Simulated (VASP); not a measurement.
## Si2Ni: structure and properties in VASP

Aim: relax Si2Ni with PBE + U, compute its properties on that cell and hold them against experiment. The steps: magnetic order: ferromagnetic, magnetic order: antiferromagnetic, q = (0, 0, 1/2), magnetic order: antiferromagnetic, q = (1/2, 1/2, 0), the orders side by side, full relaxation (PBE + U), single point with fields (PBE + U), bands along the symmetry lines (PBE + U), density of states (PBE + U), volume scan with PBE + U, fit for PBE + U and optical spectrum (PBE + U). The start is a cell from a database of measured crystal structures.

Method: PBE, DFT+U (Ni d 3 eV), spin-polarised from a ferromagnetic start (one magnetic atom a cell); plane waves and PAW (Si, Ni), in the first sound run; inputs show where later runs differ, in VASP 6.6.1.

**Measured values to reproduce.**

“Metallic Nickel Silicides: Experiments and Theory for NiSi and First Principles Calculations for Other Phases” (2016, arxiv:1602.05840) quotes from earlier work for NiSi2, cubic Fm-3m (bulk crystal): lattice constant a (cubic lattice parameter) 5.406 Å [literature experimental value used as calculation input].

## 1. The structure

The structure is cubic, space group Fm-3m (No. 225). The conventional cell has a = 5.406 Å, b = 5.406 Å, c = 5.406 Å, α = 90.00°, β = 90.00°, γ = 90.00°. Si has 4 Ni at 2.34 Å nearest. Nearest to Ni lie 8 Si at 2.34 Å. Farther neighbours are not listed.

## 2. Magnetic order: ferromagnetic

The properties of a magnet depend on its order, so a few collinear patterns are compared first on the cell as listed, beginning with all moments parallel. PBE, the usual starting point, adds the gradient of the density. A Hubbard U penalises fractional filling of the localised shell, which semilocal functionals favour.

File INCAR:

```
SYSTEM = Si2Ni
PREC = Accurate
ENCUT = 400
EDIFF = 1E-06
NELM = 100
ISMEAR = 0
SIGMA = 0.05
LREAL = .FALSE.
ALGO = Normal
GGA = PE
NBANDS = 17
ISPIN = 2
MAGMOM = 0 0 1
LDAU = .TRUE.
LDAUTYPE = 2
LDAUL = -1 2
LDAUU = 0 3
LDAUJ = 0 0
LDAUPRINT = 1
LASPH = .TRUE.
LMAXMIX = 4
LORBIT = 11
LWAVE = .FALSE.
LCHARG = .FALSE.
KPAR = 8
ISIF = 2
```

File POSCAR:

```
Si2Ni
1.0
    0.0000000000      2.7030000000      2.7030000000
    2.7030000000      0.0000000000      2.7030000000
    2.7030000000      2.7030000000      0.0000000000
Si Ni
2 1
Direct
    0.2500000000      0.2500000000      0.2500000000
    0.7500000000      0.7500000000      0.7500000000
    0.0000000000      0.0000000000      0.0000000000
```

File KPOINTS:

```
Automatic mesh
0
Gamma
7 7 7
0 0 0
```

PAW data sets: Si and Ni (PBE family, release 64).

Started as:

```console
> mpirun -np 8 vasp_std
```

Output:

```text
[banner, memory and clock lines left out]
running    8 mpi-ranks, on    1 nodes
 distrk:  each k-point on    1 cores,    8 groups
 distr:  one band on    1 cores,    1 groups

 POSCAR found type information on POSCAR SiNi
 POSCAR found :  2 types and       3 ions
|                                                                             |
|           W    W    AA    RRRRR   N    N  II  N    N   GGGG   !!!           |
|           W    W   A  A   R    R  NN   N  II  NN   N  G    G  !!!           |
|           W    W  A    A  R    R  N N  N  II  N N  N  G       !!!           |
|           W WW W  AAAAAA  RRRRR   N  N N  II  N  N N  G  GGG   !            |
|           WW  WW  A    A  R   R   N   NN  II  N   NN  G    G                |
|           W    W  A    A  R    R  N    N  II  N    N   GGGG   !!!           |
|                                                                             |
|     For optimal performance we recommend to set                             |
|       NCORE = 2 up to number-of-cores-per-socket                            |
|     NCORE specifies how many cores store one orbital (NPAR=cpu/NCORE).      |
|     This setting can greatly improve the performance of VASP for DFT.       |
|     The default, NCORE=1 might be grossly inefficient on modern             |
|     multi-core architectures or massively parallel machines. Do your        |
|     Unfortunately you need to use the default for GW and RPA                |
|     calculations (for HF NCORE is supported but not extensively tested      |
|     yet).                                                                   |
|                                                                             |

 LDA part: xc-table for (Slater+PW92), standard interpolation
 POSCAR, INCAR and KPOINTS ok, starting setup
 FFT: planning ... GRIDC
 FFT: planning ... GRID_SOFT
 FFT: planning ... GRID
 WAVECAR not read
 entering main loop
       N       E                     dE             d eps       ncg     rms          rms(c)
DAV:   1     0.589448764363E+02    0.58945E+02   -0.62693E+03  1376   0.849E+02
DAV:   2    -0.136264566349E+02   -0.72571E+02   -0.66023E+02  1485   0.183E+02
DAV:   3    -0.165429769747E+02   -0.29165E+01   -0.28764E+01  1677   0.420E+01
DAV:   4    -0.165854559941E+02   -0.42479E-01   -0.42426E-01  1609   0.471E+00
DAV:   5    -0.165863401372E+02   -0.88414E-03   -0.88407E-03  1686   0.715E-01    0.142E+01
DAV:   6    -0.186827559715E+02   -0.20964E+01   -0.18521E+01  1437   0.100E+02    0.160E+01
DAV:   7    -0.155691623651E+02    0.31136E+01   -0.63943E+00  1710   0.665E+01    0.292E+00
DAV:   8    -0.155620776691E+02    0.70847E-02   -0.54034E-01  1820   0.898E+00    0.219E+00
DAV:   9    -0.155278775482E+02    0.34200E-01   -0.11944E-01  1547   0.708E+00    0.451E-01
DAV:  10    -0.155284286282E+02   -0.55108E-03   -0.43831E-03  1672   0.652E-01    0.251E-01
DAV:  11    -0.155285829447E+02   -0.15432E-03   -0.34533E-04  1602   0.243E-01    0.117E-01
DAV:  12    -0.155286889789E+02   -0.10603E-03   -0.12184E-04  1435   0.125E-01    0.180E-02
DAV:  13    -0.155286982009E+02   -0.92221E-05   -0.11411E-05  1653   0.271E-02    0.113E-02
DAV:  14    -0.155287002002E+02   -0.19992E-05   -0.30359E-06  1442   0.216E-02    0.498E-03
DAV:  15    -0.155287002149E+02   -0.14785E-07   -0.11086E-06  1280   0.124E-02
   1 F= -.15528700E+02 E0= -.15527785E+02  d E =-.183068E-02  mag=     0.0004
```

The job ended after 5.6 s (8 MPI ranks of Intel Xeon 6975P-C (Granite Rapids), shared host; peak memory 1.4 GiB; 39 s of CPU time).

The logs omit lines about the potential files and the build; timing stands in the text.

Parts of OUTCAR (step 2):

```text
ion  position               nearest neighbor table
   1  0.250  0.250  0.250-   3 2.34   3 2.34   3 2.34   3 2.34   2 2.70   2 2.70   2 2.70   2 2.70
                             2 2.70   2 2.70
   2  0.750  0.750  0.750-   3 2.34   3 2.34   3 2.34   3 2.34   1 2.70   1 2.70   1 2.70   1 2.70
                             1 2.70   1 2.70
   3  0.000  0.000  0.000-   2 2.34   1 2.34   2 2.34   1 2.34   2 2.34   2 2.34   1 2.34   1 2.34

  LATTYP: Found a face centered cubic cell.
 ALAT       =     5.4060000000

 Subroutine GETGRP returns: Found 48 space group operations
 (whereof 48 operations were pure point group operations)

The static configuration has the point symmetry O_h .

 Found     20 irreducible k-points:

   k-points           NKPTS =     20   k-points in BZ     NKDIM =     20   number of bands    NBANDS=     17

   dimension x,y,z NGX =    28 NGY =   28 NGZ =   28
   dimension x,y,z NGXF=    56 NGYF=   56 NGZF=   56

   ENCUT  =  400.0 eV  29.40 Ry    5.42 a.u.   6.23  6.23  6.23*2*pi/ulx,y,z

   NELECT =      18.0000    total number of electrons

 k-points in reciprocal lattice and weights: Automatic mesh
   0.00000000  0.00000000  0.00000000       0.003
   0.14285714  0.00000000  0.00000000       0.023
   0.28571429  0.00000000  0.00000000       0.023
   0.42857143  0.00000000  0.00000000       0.023
   0.14285714  0.14285714  0.00000000       0.017
   0.28571429  0.14285714  0.00000000       0.070
   0.42857143  0.14285714  0.00000000       0.070
  -0.42857143  0.14285714  0.00000000       0.070
  -0.28571429  0.14285714  0.00000000       0.070
[...]
-0.42857143  0.42857143  0.14285714       0.070
  -0.28571429  0.42857143  0.14285714       0.070

atom =   3  type =  2  l = 2

 onsite density matrix

spin component  1

  0.8411 -0.0000 -0.0000 -0.0000  0.0000
 -0.0000  0.8411 -0.0000 -0.0000 -0.0000
 -0.0000 -0.0000  0.8964  0.0000 -0.0000
 -0.0000 -0.0000  0.0000  0.8411  0.0000
  0.0000 -0.0000 -0.0000  0.0000  0.8964

spin component  2

  0.8409 -0.0000 -0.0000 -0.0000  0.0000
 -0.0000  0.8409 -0.0000 -0.0000 -0.0000
 -0.0000 -0.0000  0.8963  0.0000 -0.0000
 -0.0000 -0.0000  0.0000  0.8409  0.0000
  0.0000 -0.0000 -0.0000  0.0000  0.8963

 occupancies and eigenvectors

  o =  0.8409  v =  0.0000  0.0000  0.0000  0.0000  0.0000  1.0000  0.0000  0.0000  0.0000  0.0000      0.0000  0.0000  0.0000  0.0000  0.0000  0.0000  0.0000  0.0000  0.0000  0.0000
  o =  0.8409  v =  0.0000  0.0000  0.0000  0.0000  0.0000  0.0000  0.9999  0.0000 -0.0165 -0.0000      0.0000  0.0000  0.0000  0.0000  0.0000  0.0000  0.0000  0.0000  0.0000  0.0000
  o =  0.8409  v =  0.0000  0.0000  0.0000  0.0000  0.0000  0.0000 -0.0165  0.0000 -0.9999  0.0000      0.0000  0.0000  0.0000  0.0000  0.0000  0.0000  0.0000  0.0000  0.0000  0.0000
  o =  0.8411  v =  1.0000  0.0000  0.0000  0.0000  0.0000  0.0000  0.0000  0.0000  0.0000  0.0000      0.0000  0.0000  0.0000  0.0000  0.0000  0.0000  0.0000  0.0000  0.0000  0.0000
  o =  0.8411  v =  0.0000 -0.9358  0.0000 -0.3525 -0.0000  0.0000  0.0000  0.0000  0.0000  0.0000      0.0000  0.0000  0.0000  0.0000  0.0000  0.0000  0.0000  0.0000  0.0000  0.0000
  o =  0.8411  v =  0.0000 -0.3525 -0.0000  0.9358 -0.0000  0.0000  0.0000  0.0000  0.0000  0.0000      0.0000  0.0000  0.0000  0.0000  0.0000  0.0000  0.0000  0.0000  0.0000  0.0000
  o =  0.8963  v =  0.0000  0.0000  0.0000  0.0000  0.0000  0.0000  0.0000 -0.0513  0.0000  0.9987      0.0000  0.0000  0.0000  0.0000  0.0000  0.0000  0.0000  0.0000  0.0000  0.0000
  o =  0.8963  v =  0.0000  0.0000  0.0000  0.0000  0.0000  0.0000 -0.0000  0.9987  0.0000  0.0513      0.0000  0.0000  0.0000  0.0000  0.0000  0.0000  0.0000  0.0000  0.0000  0.0000
  o =  0.8964  v =  0.0000  0.0000  0.9989  0.0000  0.0462  0.0000  0.0000  0.0000  0.0000  0.0000      0.0000  0.0000  0.0000  0.0000  0.0000  0.0000  0.0000  0.0000  0.0000  0.0000
  o =  0.8964  v =  0.0000  0.0000  0.0462  0.0000 -0.9989  0.0000  0.0000  0.0000  0.0000  0.0000      0.0000  0.0000  0.0000  0.0000  0.0000  0.0000  0.0000  0.0000  0.0000  0.0000

 average (electrostatic) potential at core
       1 -80.0039       2 -80.0039       3 -81.6711

 E-fermi :  10.1592

 spin component 1
 k-point     1 :       0.0000    0.0000    0.0000
  band No.  band energies     occupation
    ...
      3       4.9117      1.00000
      4       4.9117      1.00000
      5       6.3979      1.00000
      6       6.3979      1.00000
      7      10.0833      0.98409
      8      11.9540      0.00000
      9      11.9540      0.00000
     10      11.9540      0.00000
     11      12.7970      0.00000
     12      12.7970      0.00000
    ...

 k-point     2 :       0.1429    0.0000    0.0000
  band No.  band energies     occupation
    ...
      3       5.0054      1.00000
      4       5.0054      1.00000
      5       6.3571      1.00000
      6       6.3571      1.00000
      7       9.1822      1.00000
      8      11.0513      0.00000
      9      11.0757      0.00000
     10      11.0757      0.00000
     11      13.3749      0.00000
     12      13.3749      0.00000
    ...

 k-point     3 :       0.2857    0.0000    0.0000
  band No.  band energies     occupation
    ...
      5       6.3626      1.00000
      6       6.3626      1.00000
      7       7.3899      1.00000
      8       9.9941      1.00000
      9       9.9941      1.00000
     10      11.6512      0.00000
     11      12.5630      0.00000
     12      12.5630      0.00000
     13      13.6470      0.00000
     14      16.3850      0.00000
    ...

 k-point     4 :       0.4286    0.0000    0.0000
  band No.  band energies     occupation
    ...
      5       6.5220      1.00000
      6       6.5630      1.00000
      7       6.5630      1.00000
      8       9.1499      1.00000
      9       9.1499      1.00000
     10      12.1003      0.00000
     11      12.1003      0.00000
     12      12.1105      0.00000
     13      13.0594      0.00000
     14      18.8228      0.00000
    ...

 k-point     5 :       0.1429    0.1429    0.0000
  band No.  band energies     occupation
    ...
      5       6.1698      1.00000
      6       6.4682      1.00000
      7       9.8942      1.00000
      8       9.9402      1.00000
      9       9.9402      1.00000
     10      11.0549      0.00000
     11      13.1227      0.00000
     12      13.2933      0.00000
     13      15.1519      0.00000
     14      15.1519      0.00000
    ...

 k-point     6 :       0.2857    0.1429    0.0000
  band No.  band energies     occupation
    ...
      5       5.9609      1.00000
      6       6.5299      1.00000
      7       7.8368      1.00000
      8       9.0195      1.00000
      9       9.5879      1.00000
     10      10.6798      0.00000
     11      13.4005      0.00000
     12      13.9202      0.00000
     13      14.4388      0.00000
     14      15.2022      0.00000
    ...

  Total       -0.0466820     -0.0466820     -0.0466820      0.0000000      0.0000000     -0.0000000
  in kB       -1.8936163     -1.8936163     -1.8936163      0.0000000      0.0000000     -0.0000000
  external PRESSURE =      -1.8936163 kB  Pullay stress =       0.0000000 kB

  energy-cutoff  :      400.00
  volume of cell :       39.50
      direct lattice vectors                 reciprocal lattice vectors
     0.000000000  2.703000000  2.703000000    -0.184979652  0.184979652  0.184979652
     2.703000000  0.000000000  2.703000000     0.184979652 -0.184979652  0.184979652
     2.703000000  2.703000000  0.000000000     0.184979652  0.184979652 -0.184979652

 POSITION                                       TOTAL-FORCE (eV/Angst)
 -----------------------------------------------------------------------------------
      1.35150      1.35150      1.35150         0.000000     -0.000000      0.000000
      4.05450      4.05450      4.05450        -0.000000      0.000000     -0.000000
      0.00000      0.00000      0.00000         0.000000      0.000000     -0.000000
 -----------------------------------------------------------------------------------
    total drift:                               -0.000000     -0.000000      0.000000

  FREE ENERGIE OF THE ION-ELECTRON SYSTEM (eV)
  ---------------------------------------------------
  free  energy   TOTEN  =       -15.5287002149 eV

  energy  without entropy=      -15.5268695397  energy(sigma->0) =      -15.52778488

 total charge
# of ion       s       p       d       tot
------------------------------------------
    1        0.739   0.840   0.000   1.579
    2        0.739   0.840   0.000   1.579
    3        0.545   0.778   8.595   9.918
--------------------------------------------------
tot          2.023   2.458   8.595  13.076

 magnetization (x)
# of ion       s       p       d       tot
------------------------------------------
    1        0.000  -0.000   0.000   0.000
    2        0.000  -0.000   0.000   0.000
    3       -0.000  -0.000   0.000   0.000
--------------------------------------------------
tot          0.000  -0.000   0.000   0.000

[... 6 further parts left out ...]
```

The k-mesh is coarse for a metal. A U on the itinerant d states of such a compound is hard to justify; it moves the bands at the Fermi level.

This step gave:

* SCF cycles: 15
* electrons: 18
* bands: 17
* irreducible k-points: 20
* symmetry operations: 48
* free energy (TOTEN): -15.53 eV
* energy at zero smearing: -15.53 eV
* Fermi energy: 10.16 eV
* pressure: -0.1894 GPa
* metallic: yes

The spin moment in the PAW sphere vanishes on all atoms.

The moments fall under 0.1 μB, and the mesh shows no gap.

(Part 1 of 9 ends here.)

[Lines on the potential files, build, host, timing and source positions are cut from VASP's logs without a mark.]

[Logs are printed without paths, hosts, clocks, repeated set-up lines and the standing remarks that a program may print on its own settings, such as how far it seeks lower states.]

[Hosts, paths, dates, database ids (printed as entryN), source tags and the programs' standing remarks are cut or masked in the printed files.]

[A measured line is paired with the nearest computed mode of its activity, which favours agreement.]

[In band tables of VASP the shares of atoms and orbitals are scaled to a sum of 1 inside the atoms' spheres.]
